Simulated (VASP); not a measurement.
# Dielectric function of Ba2HN, part 3 of 3

Wanted: where Ba2HN absorbs light, and how strongly it screens. The cell has space group R-3m. The start is a cell from a database of measured crystal structures.

VASP 6.6.1, plane waves and PAW; the level of theory is named at each step.

So far. Step 2 (Ground state): The cell has a gap of 1.21 eV on this mesh. Spin-orbit coupling is left out, which can shift or reorder these edges. Forces of up to 0.066 eV/Å remain in these settings. Step 4 (Static response with local fields): The mean electronic (clamped-ion) dielectric constant is 6.73. No finer mesh was run, so at a direct gap of this size the value isn't shown to be converged.

## Step 5: Spectrum at PBE+SOC

This step: PBE, spin-orbit coupling; plane waves and PAW (Ba_sv_GW, N, H) (VASP 6.6.1).

The spectrum is made again with PBE and spin-orbit coupling, on a coarser mesh.

Contents of INCAR:

```
SYSTEM = Ba2HN
PREC = Accurate
ENCUT = 520
EDIFF = 1E-07
NELM = 100
ISMEAR = 0
SIGMA = 0.05
LREAL = .FALSE.
ALGO = Normal
GGA = PE
LNONCOLLINEAR = .TRUE.
MAGMOM = 0 0 0 0 0 0 0 0 0 0 0 0
NBANDS = 112
GGA_COMPAT = .FALSE.
LASPH = .TRUE.
LSORBIT = .TRUE.
LWAVE = .FALSE.
LCHARG = .FALSE.
KPAR = 4
LOPTICS = .TRUE.
NEDOS = 2000
CSHIFT = 0.1
```

Contents of POSCAR:

```
Ba2HN
1.0
    2.0130000000      1.1622060919      6.8310000000
   -2.0130000000      1.1622060919      6.8310000000
    0.0000000000     -2.3244121838      6.8310000000
Ba N H
2 1 1
Direct
    0.7599600000      0.7599600000      0.7599600000
    0.2400400000      0.2400400000      0.2400400000
    0.5000000000      0.5000000000      0.5000000000
    0.0000000000      0.0000000000      0.0000000000
```

Contents of KPOINTS:

```
Automatic mesh
0
Gamma
7 7 7
0 0 0
```

Potentials, in the order of the species: Ba_sv_GW, N and H (PBE family, release 64).

Command:

```bash
mpirun -np 4 vasp_ncl
```

What it wrote:

```text
[... set-up lines as in an earlier step ...]
 entering main loop
       N       E                     dE             d eps       ncg     rms          rms(c)
DAV:   1     0.262106674459E+03    0.26211E+03   -0.75813E+03  9856   0.424E+02
DAV:   2     0.130637736979E+02   -0.24904E+03   -0.21370E+03 10160   0.155E+02
DAV:   3    -0.246857149525E+02   -0.37749E+02   -0.35707E+02 10968   0.631E+01
DAV:   4    -0.270830009547E+02   -0.23973E+01   -0.23661E+01 15744   0.196E+01
DAV:   5    -0.271176538834E+02   -0.34653E-01   -0.34634E-01 15520   0.399E+00    0.157E+01
DAV:   6    -0.215197647055E+02    0.55979E+01   -0.50553E+00 16528   0.106E+01    0.101E+01
DAV:   7    -0.208899445813E+02    0.62982E+00   -0.16660E+00 14624   0.483E+00    0.566E+00
DAV:   8    -0.207573583343E+02    0.13259E+00   -0.62558E-01 13440   0.259E+00    0.221E+00
DAV:   9    -0.207444601812E+02    0.12898E-01   -0.54498E-02 13800   0.821E-01    0.110E+00
DAV:  10    -0.207463655519E+02   -0.19054E-02   -0.99307E-03 14576   0.296E-01    0.558E-01
DAV:  11    -0.207478784454E+02   -0.15129E-02   -0.30520E-03 13400   0.176E-01    0.214E-01
DAV:  12    -0.207474153397E+02    0.46311E-03   -0.90205E-04 14792   0.129E-01    0.794E-02
DAV:  13    -0.207474232355E+02   -0.78958E-05   -0.14120E-04 13904   0.398E-02    0.528E-02
DAV:  14    -0.207474517620E+02   -0.28526E-04   -0.56478E-05 13608   0.254E-02    0.208E-02
DAV:  15    -0.207474581385E+02   -0.63766E-05   -0.15512E-05 12096   0.139E-02    0.146E-02
DAV:  16    -0.207474575465E+02    0.59208E-06   -0.79218E-07 14160   0.315E-03    0.737E-03
DAV:  17    -0.207474575170E+02    0.29507E-07   -0.89656E-07 12152   0.243E-03
   1 F= -.20747458E+02 E0= -.20747458E+02  d E =-.161031E-10  mag=    -0.0000     0.0000     0.0000
 optical routines
 imaginary and real dielectric function
 recalculating local potential from charge density
 direction            1
 direction            2
 direction            3
```

The job ended after 13 min (4 MPI ranks of Intel Xeon 6975P-C (Granite Rapids), shared host; peak memory 6.4 GiB; 44 min of CPU time).

OUTCAR, selected parts (step 5):

```text
   k-points           NKPTS =     44   k-points in BZ     NKDIM =     44   number of bands    NBANDS=    112

   NELECT =      26.0000    total number of electrons

 E-fermi :   4.4476

 k-point     1 :       0.0000    0.0000    0.0000
  band No.  band energies     occupation
    ...
     22       2.7767      1.00000
     23       3.6018      1.00000
     24       3.6018      1.00000
     25       3.6145      1.00000
     26       3.6145      1.00000
     27       7.4145      0.00000
     28       7.4145      0.00000
     29       7.5468      0.00000
     30       7.5468      0.00000
     31       7.8021      0.00000
    ...

  Total       -0.0035278     -0.0035278      0.1961290      0.0000000     -0.0000000      0.0000000
  in kB       -0.0589456     -0.0589456      3.2771025      0.0000000     -0.0000000      0.0000000
  external PRESSURE =       1.0530704 kB  Pullay stress =       0.0000000 kB

 POSITION                                       TOTAL-FORCE (eV/Angst)
 -----------------------------------------------------------------------------------
      0.00000      0.00000     15.57386        -0.000000     -0.000000      0.066784
      0.00000      0.00000      4.91914        -0.000000      0.000000     -0.066784
      0.00000      0.00000     10.24650         0.000000     -0.000000      0.000000
      0.00000      0.00000      0.00000        -0.000000     -0.000000      0.000000
 -----------------------------------------------------------------------------------
    total drift:                                0.000000      0.000000     -0.000000

  FREE ENERGIE OF THE ION-ELECTRON SYSTEM (eV)
  ---------------------------------------------------
  free  energy   TOTEN  =       -20.7474575170 eV

  energy  without entropy=      -20.7474575169  energy(sigma->0) =      -20.74745752

 plasma frequency squared (from intraband transitions) (eV^2)
  --------------------------------------------------------------------------------------
       0.000       0.000       0.000
       0.000       0.000       0.000
       0.000       0.000       0.000

 Spin-Orbit-Coupling matrix elements
 Ion:    1  E_soc:     -0.4584086
 Ion:    2  E_soc:     -0.4584086
 Ion:    3  E_soc:     -0.0002377
 Ion:    4  E_soc:     -0.0000000

[... 7 parts as in an earlier step ...]

[... 8 further parts left out ...]
```

LASPH is switched on together with spin-orbit coupling, so the change from the scalar run holds both.

Numbers from this step:

```yaml
free_energy_toten: -20.75 eV
fermi_energy: 4.448 eV
pressure: 0.1053 GPa
gap_on_the_k_mesh: 1.193 eV
least_direct_gap_on_the_k_mesh: 1.347 eV
```

On-site spin-orbit energy by atom:

| atom | on-site spin-orbit energy (eV) |
| --- | --- |
| Ba1 | -0.458 |
| Ba2 | -0.458 |
| N3 | 0.000 |
| H4 | 0.000 |

The imaginary dielectric function has structure finer than the step of the table below, so its rows give means over 1 eV, whole bins alone (the curve runs from 0 to 25.0 eV). Peaks (eV: height): xx 2.8: 6.63, 4.7: 6.08, 15.3: 2.46; zz 2.4: 10.5, 5.9: 5.85, 6.9: 5.74, 15.7: 2.54.

Absorption under the direct gap is the tail of the CSHIFT broadening, and fine structure depends on the mesh. The imaginary dielectric function by photon energy; means over each step:

| photon energy (eV) | xx | zz |
| --- | --- | --- |
| 1 | 0.321 | 0.325 |
| 2 | 3.98 | 4.87 |
| 3 | 6.26 | 6.73 |
| 4 | 5.15 | 3.27 |
| 5 | 5.45 | 3.78 |
| 6 | 3.97 | 5.07 |
| 7 | 3.26 | 4.84 |
| 8 | 2.50 | 2.58 |
| 9 | 1.76 | 1.36 |
| 10 | 1.36 | 1.01 |
| 11 | 0.670 | 0.473 |
| 12 | 0.887 | 0.671 |
| 13 | 1.71 | 1.41 |
| 14 | 1.72 | 1.99 |
| 15 | 2.26 | 2.03 |
| 16 | 2.10 | 2.40 |
| 17 | 2.08 | 2.28 |
| 18 | 1.86 | 2.12 |
| 19 | 1.86 | 2.01 |
| 20 | 1.32 | 1.39 |
| 21 | 1.23 | 1.10 |
| 22 | 0.688 | 0.588 |
| 23 | 0.497 | 0.361 |
| 24 | 0.301 | 0.205 |

The real dielectric function by photon energy:

| photon energy (eV) | xx | zz |
| --- | --- | --- |
| 0.0 | 7.21 | 7.24 |
| 0.5 | 7.37 | 7.40 |
| 1.0 | 7.95 | 8.00 |
| 1.5 | 9.41 | 9.30 |
| 2.0 | 9.71 | 11.5 |
| 2.5 | 7.26 | 5.16 |
| 3.0 | 4.95 | 3.91 |
| 3.5 | 4.05 | 1.18 |
| 4.0 | 3.14 | 1.88 |
| 4.5 | 3.53 | 3.62 |
| 5.0 | 1.89 | 3.72 |
| 5.5 | 1.34 | 3.23 |
| 6.0 | 0.0662 | 2.02 |
| 6.5 | 0.769 | 1.17 |
| 7.0 | 0.732 | -0.123 |
| 7.5 | 0.161 | -0.799 |
| 8.0 | -0.168 | -1.44 |
| 8.5 | 0.232 | -0.434 |
| 9.0 | 0.583 | 0.111 |
| 9.5 | 0.382 | 0.264 |
| 10.0 | 0.0599 | 0.0983 |
| 10.5 | 0.453 | 0.514 |
| 11.0 | 0.977 | 1.02 |
| 11.5 | 1.40 | 1.41 |
| 12.0 | 1.64 | 1.72 |
| 12.5 | 2.00 | 2.10 |
| 13.0 | 2.11 | 2.24 |
| 13.5 | 1.41 | 2.08 |
| 14.0 | 1.27 | 1.65 |
| 14.5 | 1.73 | 1.41 |
| 15.0 | 1.41 | 1.44 |
| 15.5 | 0.855 | 1.45 |
| 16.0 | 0.572 | 0.969 |
| 16.5 | 0.779 | 0.855 |
| 17.0 | 0.552 | 0.351 |
| 17.5 | 0.266 | 0.338 |
| 18.0 | 0.484 | 0.531 |
| 18.5 | 0.202 | -0.0130 |
| 19.0 | -0.119 | -0.272 |
| 19.5 | -0.351 | -0.577 |
| 20.0 | -0.219 | -0.439 |
| 20.5 | -0.0612 | -0.401 |
| 21.0 | -0.475 | -0.676 |
| 21.5 | -0.583 | -0.600 |
| 22.0 | -0.279 | -0.329 |
| 22.5 | -0.286 | -0.331 |
| 23.0 | -0.207 | -0.237 |
| 23.5 | -0.150 | -0.119 |
| 24.0 | -0.103 | 0.0275 |
| 24.5 | 0.0238 | 0.139 |

## Step 6: What came out

| Item | Value |
| --- | --- |
| PBE, independent particles | eps xx at zero frequency 7.20, centre of weight of eps2 xx, over the range kept, at 9.31 eV, mesh 9×9×9 |
| PBE with spin-orbit coupling, independent particles | eps xx at zero frequency 7.21, centre of weight of eps2 xx, over the range kept, at 9.30 eV, mesh 7×7×7 |
| PBE, with local fields | eps 6.95, 6.95, 6.28 |

In words: Local fields, and the bands above those summed, take the mean static value from 7.20 to 6.73. Excitons and quasiparticle shifts are absent, so the onset can't be set against measurement and its shape can differ.

[Lines on the potential files, build, host, timing and source positions are cut from VASP's logs without a mark.]

[Logs are printed without paths, hosts, clocks, repeated set-up lines and the standing remarks that a program may print on its own settings, such as how far it seeks lower states.]

[Hosts, paths, dates, database ids (printed as entryN), source tags and the programs' standing remarks are cut or masked in the printed files.]
